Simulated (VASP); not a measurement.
# In2Bi (P6_3/mmc) in VASP: single point with PBEsol

Aim: the single point of In2Bi with PBEsol.

Program: VASP 6.6.1. These are calculated values, not measurements. Logs are shortened: lines on timing, memory, paths and dates and some standing lists are left out, and cuts for length are marked.

### Step 1. The cell of the first run

It takes space group P6_3/mmc (No. 194, hexagonal). Conventional cell: a = 5.415 Å, b = 5.415 Å, c = 6.582 Å, α = 90.00°, β = 90.00°, γ = 120.00°. In (site symmetry -3m) has 8 In at 3.29 to 3.53 Å and 6 Bi at 3.53 Å within 4.3 Å. In (site symmetry -6m2) has 5 Bi at 3.13 to 3.29 Å and 6 In at 3.53 Å within 4.1 Å. Within 4.1 Å of Bi (site symmetry -6m2) lie 11 In at 3.13 to 3.53 Å.

### Step 2. Single point, PBEsol

File INCAR:

```
SYSTEM = In2Bi
PREC = Accurate ; ENCUT = 520
EDIFF = 1E-6 ; ISMEAR = 1
SIGMA = 0.2 ; LREAL = .False.
LASPH = .True. ; NELM = 100
ALGO = Normal ; ISIF = 2
LWAVE = .False. ; LCHARG = .False.
GGA = PS ; NBANDS = 50
```

File KPOINTS:

```
regular mesh
0
Gamma
  9 9 6
  0 0 0
```

File POSCAR:

```
In2Bi
1.0
    5.4145916920      0.0000000000      0.0000000000
   -2.7072958460      4.6891739564      0.0000000000
    0.0000000000      0.0000000000      6.5820439011
In Bi
4 2
Direct
    0.0000000000      0.0000000000      0.0000000000
    0.0000000000      0.0000000000      0.5000000000
    0.3333333333      0.6666666667      0.7500000000
    0.6666666667      0.3333333333      0.2500000000
    0.3333333333      0.6666666667      0.2500000000
    0.6666666667      0.3333333333      0.7500000000
```

Potentials or basis: VASP PAW PBE potentials, release 64 (In_d, Bi_d).

Command:

```
$ cat potpaw_PBE.64/In_d/POTCAR potpaw_PBE.64/Bi_d/POTCAR > POTCAR
$ mpirun -np 1 vasp_std > vasp.out
```

OUTCAR:

```text
SYSTEM = In2Bi
   PREC = Accurate
   ENCUT = 520
   EDIFF = 1E-6
   ISMEAR = 1
   LREAL = .False.
   LASPH = .True.
   NELM = 100
   ISIF = 2
   GGA = PS

 ion  position               nearest neighbor table
   1  0.000  0.000  0.000-   2 3.29   2 3.29   4 3.53   5 3.53   6 3.53   3 3.53   4 3.53   6 3.53
                             3 3.53   5 3.53   4 3.53   6 3.53   3 3.53   5 3.53
   2  0.000  0.000  0.500-   1 3.29   1 3.29   4 3.53   5 3.53   6 3.53   3 3.53   4 3.53   6 3.53
                             3 3.53   5 3.53   4 3.53   6 3.53   3 3.53   5 3.53
   3  0.333  0.667  0.750-   6 3.13   6 3.13   6 3.13   5 3.29   5 3.29   1 3.53   2 3.53   2 3.53
                             1 3.53   2 3.53   1 3.53
   4  0.667  0.333  0.250-   5 3.13   5 3.13   5 3.13   6 3.29   6 3.29   1 3.53   2 3.53   1 3.53
                             2 3.53   1 3.53   2 3.53
   5  0.333  0.667  0.250-   4 3.13   4 3.13   4 3.13   3 3.29   3 3.29   1 3.53   2 3.53   2 3.53
                             1 3.53   2 3.53   1 3.53
   6  0.667  0.333  0.750-   3 3.13   3 3.13   3 3.13   4 3.29   4 3.29   1 3.53   2 3.53   1 3.53
                             2 3.53   1 3.53   2 3.53

  LATTYP: Found a hexagonal cell.
 ALAT       =     5.4145916920
 C/A-ratio  =     1.2156122337

  Lattice vectors:

 A1 = (   5.4145916920,   0.0000000000,   0.0000000000)
 A2 = (  -2.7072958460,   4.6891739564,   0.0000000000)
 A3 = (   0.0000000000,   0.0000000000,   6.5820439011)

Analysis of symmetry for initial positions (statically):
=====================================================================
 Subroutine PRICEL returns:
 Original cell was already a primitive cell.

 Routine SETGRP: Setting up the symmetry group for a
 hexagonal supercell.

 Subroutine GETGRP returns: Found 24 space group operations
 (whereof 12 operations were pure point group operations)
 out of a pool of 24 trial point group operations.

The static configuration has the point symmetry D_3d.
 The point group associated with its full space group is D_6h.

Analysis of symmetry for dynamics (positions and initial velocities):
=====================================================================
 Subroutine PRICEL returns:
 Original cell was already a primitive cell.

 Routine SETGRP: Setting up the symmetry group for a
 hexagonal supercell.

 Subroutine GETGRP returns: Found 24 space group operations
 (whereof 12 operations were pure point group operations)
 out of a pool of 24 trial point group operations.

The dynamic configuration has the point symmetry D_3d.
 The point group associated with its full space group is D_6h.

 Subroutine INISYM returns: Found 24 space group operations
 (whereof 12 operations are pure point group operations),
 and found     1 'primitive' translations

----------------------------------------------------------------------------------------

                                     Primitive cell

  volume of cell :     167.1178

  direct lattice vectors                    reciprocal lattice vectors
     5.414591692  0.000000000  0.000000000     0.184686133  0.106628588  0.000000000
    -2.707295846  4.689173956  0.000000000     0.000000000  0.213257177  0.000000000
     0.000000000  0.000000000  6.582043901     0.000000000  0.000000000  0.151928491

  length of vectors
     5.414591692  5.414591692  6.582043901     0.213257177  0.213257177  0.151928491

  position of ions in fractional coordinates (direct lattice)
     0.000000000  0.000000000  0.000000000
     0.000000000  0.000000000  0.500000000
     0.333333333  0.666666667  0.750000000
     0.666666667  0.333333333  0.250000000
     0.333333333  0.666666667  0.250000000
     0.666666667  0.333333333  0.750000000

  ion indices of the primitive-cell ions
   primitive index   ion index
                 1           1
                 2           2
                 3           3
                 4           4
                 5           5
                 6           6

----------------------------------------------------------------------------------------

 KPOINTS: regular mesh

Automatic generation of k-mesh.
 Grid dimensions read from file:
 generate k-points for:    9    9    6

 Generating k-lattice:

  Cartesian coordinates                     Fractional coordinates (reciprocal lattice)
     0.020520681  0.011847621  0.000000000     0.111111111 -0.000000000  0.000000000
     0.000000000  0.023695242  0.000000000     0.000000000  0.111111111  0.000000000
     0.000000000  0.000000000  0.025321415     0.000000000  0.000000000  0.166666667

  Length of vectors
     0.023695242  0.023695242  0.025321415

  Shift w.r.t. Gamma in fractional coordinates (k-lattice)
     0.000000000  0.000000000  0.000000000

 Subroutine IBZKPT returns following result:
 ===========================================

 Found     48 irreducible k-points:

 Following reciprocal coordinates:
            Coordinates               Weight
  0.000000  0.000000  0.000000      1.000000
  0.111111 -0.000000  0.000000      6.000000
  0.222222  0.000000  0.000000      6.000000
  0.333333  0.000000  0.000000      6.000000
  0.444444  0.000000  0.000000      6.000000
  0.111111  0.111111  0.000000      6.000000
[... 16 lines left out ...]
  0.333333  0.222222  0.166667     24.000000
  0.333333  0.333333  0.166667      4.000000
 [... further k-points ...]
   k-points           NKPTS =     48   k-points in BZ     NKDIM =     48   number of bands    NBANDS=     50
   number of dos      NEDOS =    301   number of ions     NIONS =      6
   total plane-waves  NPLWV =  80000
   dimension x,y,z NGX =    40 NGY =   40 NGZ =   50
   dimension x,y,z NGXF=    80 NGYF=   80 NGZF=  100
   ions per type =               4   2
   NGX,Y,Z   is equivalent  to a cutoff of  12.28, 12.28, 12.63 a.u.
   NGXF,Y,Z  is equivalent  to a cutoff of  24.56, 24.56, 25.26 a.u.
 SYSTEM =  In2Bi
   PREC   = accura    normal or accurate (medium, high low for compatibility)
   ISTART =      0    job   : 0-new  1-cont  2-samecut
   ICHARG =      2    charge: 1-file 2-atom 10-const
   ISPIN  =      1    spin polarized calculation?
   LNONCOLLINEAR =      F non collinear calculations
   LSORBIT =      F    spin-orbit coupling
   LASPH  =      T    aspherical Exc in radial PAW
   ENCUT  =  520.0 eV  38.22 Ry    6.18 a.u.  10.07 10.07 12.24*2*pi/ulx,y,z
   NELM   =    100;   NELMIN=  2; NELMDL= -5     # of ELM steps
   EDIFF  = 0.1E-05   stopping-criterion for ELM
   LREAL  =      F    real-space projection
   EDIFFG = 0.1E-04   stopping-criterion for IOM
   NSW    =      0    number of steps for IOM
   IBRION =     -1    ionic relax: 0-MD 1-quasi-New 2-CG
   NFREE  =      0    steps in history (QN), initial steepest desc. (CG)
   ISIF   =      2    stress and relaxation
   ISYM   =      2    0-nonsym 1-usesym 2-fastsym
   POTIM  = 0.5000    time-step for ionic-motion
   TEBEG  =    0.0;   TEEND  =   0.0 temperature during run
   PSTRESS=    0.0 pullay stress
   NELECT =      82.0000    total number of electrons
   NUPDOWN=      -1.0000    fix difference up-down
   EMIN   =  10.00;   EMAX   =-10.00  energy-range for DOS
   EFERMI =   0.00;   METHOD = LEGACY
   ISMEAR =     1;   SIGMA  =   0.20  broadening in eV -4-tet -1-fermi 0-gaus
   EFERMI_NEDOS =   21; number of points for ismear=-14 and -15
   IALGO  =     38    algorithm
   IMIX   =      4    mixing-type and parameters
     AMIX     =   0.40;   BMIX     =  1.00
     AMIX_MAG =   1.60;   BMIX_MAG =  1.00
  volume/ion in A,a.u.               =      27.85       187.96
  Fermi-wavevector in a.u.,A,eV,Ry     =   1.291235  2.440080 22.684816  1.667287
  Thomas-Fermi vector in A             =   2.423017
   LORBIT       =      0    0 simple, 1 ext, 2 COOP (PROOUT), +10 PAW based schemes
   GGA     = PS    functional components
   LHFCALC =     F    Hartree Fock is set to
   AEXX    =    0.0000 exact exchange contribution
   IVDW    =     0    specifies the selected vdW correction
   LEPSILON=     F    determine dielectric tensor
   LRPA    =     F    only Hartree local field effects (RPA)
 non-spin polarized calculation
 Methfessel and Paxton  Order N= 1 SIGMA  =   0.20
  energy-cutoff  :      520.00
  volume of cell :      167.12
 maximum number of plane-waves:      4519
   NGX = 21   NGY = 21   NGZ = 25

 number of electron      82.0000020 magnetization

 Free energy of the ion-electron system (eV)
  ---------------------------------------------------
  ext. energy  EPLUGINS =         0.00000000
  ---------------------------------------------------
  free energy    TOTEN  =       -20.51483999 eV

  energy without entropy =      -20.50672312  energy(sigma->0) =      -20.51213437

 E-fermi :   7.3856     XC(G=0): -10.3915

 val. band max:        7.3711114384   @ k =   0.1111  -0.0000   0.0000
 cond. band min:       7.3921021060   @ k =   0.2222   0.1111   0.1667
 fundamental gap:      0.0209906676
 Fermi energy:         7.3856164948

 k-point     1 :       0.0000    0.0000    0.0000
  band No.  band energies     occupation
      1     -15.1653      2.00000
      2     -15.1653      2.00000
      3     -15.1650      2.00000
      4     -15.1650      2.00000
      5     -15.1345      2.00000
      6     -15.1327      2.00000
[... 42 lines left out ...]
     49      10.0736     -0.00000
     50      11.3302     -0.00000

 k-point     2 :       0.1111   -0.0000    0.0000
  band No.  band energies     occupation
      1     -15.1657      2.00000
      2     -15.1655      2.00000
      3     -15.1649      2.00000
      4     -15.1646      2.00000
      5     -15.1343      2.00000
      6     -15.1328      2.00000
[... 42 lines left out ...]
     49      10.7372     -0.00000
     50      11.3843     -0.00000

 k-point     3 :       0.2222    0.0000    0.0000
  band No.  band energies     occupation
      1     -15.1666      2.00000
      2     -15.1657      2.00000
      3     -15.1650      2.00000
      4     -15.1642      2.00000
      5     -15.1336      2.00000
      6     -15.1332      2.00000
[... 1102 lines left out ...]
     49      12.3981      0.00000
     50      12.6574      0.00000

 k-point    24 :       0.3333    0.3333    0.1667
  band No.  band energies     occupation
      1     -15.1678      2.00000
      2     -15.1655      2.00000
      3     -15.1655      2.00000
      4     -15.1642      2.00000
      5     -15.1342      2.00000
      6     -15.1316      2.00000
[... 42 lines left out ...]
     49      12.1453      0.00000
     50      13.2485      0.00000

 [... further k-points ...]
[... 5 lines left out ...]
  --------------------------------------------------------------------------------------
  -------------------------------------------------------------------------------------
  Total       -0.0532593     -0.0532593     -0.0377763      0.0000000      0.0000000      0.0000000
  in kB       -0.5106029     -0.5106029     -0.3621657      0.0000000      0.0000000      0.0000000
  external PRESSURE =      -0.4611238 kB  Pullay stress =       0.0000000 kB

 VOLUME and BASIS-vectors are now :
 -----------------------------------------------------------------------------
  energy-cutoff  :      520.00
  volume of cell :      167.12
      direct lattice vectors                 reciprocal lattice vectors
     5.414591692  0.000000000  0.000000000     0.184686133  0.106628588  0.000000000
    -2.707295846  4.689173956  0.000000000     0.000000000  0.213257177  0.000000000
     0.000000000  0.000000000  6.582043901     0.000000000  0.000000000  0.151928491

 POSITION                                       TOTAL-FORCE (eV/Angst)
 -----------------------------------------------------------------------------------
      0.00000      0.00000      0.00000        -0.000000      0.000000      0.000000
      0.00000      0.00000      3.29102        -0.000000      0.000000      0.000000
     -0.00000      3.12612      4.93653         0.000000      0.000000      0.000000
      2.70730      1.56306      1.64551        -0.000000      0.000000      0.000000
     -0.00000      3.12612      1.64551         0.000000     -0.000000      0.000000
      2.70730      1.56306      4.93653         0.000000      0.000000      0.000000
 -----------------------------------------------------------------------------------
    total drift:                               -0.000000      0.000000     -0.000000

  FREE ENERGIE OF THE ION-ELECTRON SYSTEM (eV)
  ---------------------------------------------------
  free  energy   TOTEN  =       -20.5148399922 eV

  energy  without entropy=      -20.5067231154  energy(sigma->0) =      -20.51213437
```

Wall time 3.3 min (1 thread of Intel Xeon 6975P-C (Granite Rapids), shared host); peak memory 0.46 GiB.

What came out:

```
Free energy            : -20.5148 eV
Pressure               : 0.0 GPa
Band gap on the k mesh : zero (bands 41 and 42 overlap by 1.82 eV)
```

Caveat: the PAW data sets were made with another functional, which shifts forces and pressure a little; spin-orbit coupling is left out, which moves the levels of the heavy elements.

The gap in the log of VASP goes by the Fermi energy; the results here count the filled bands.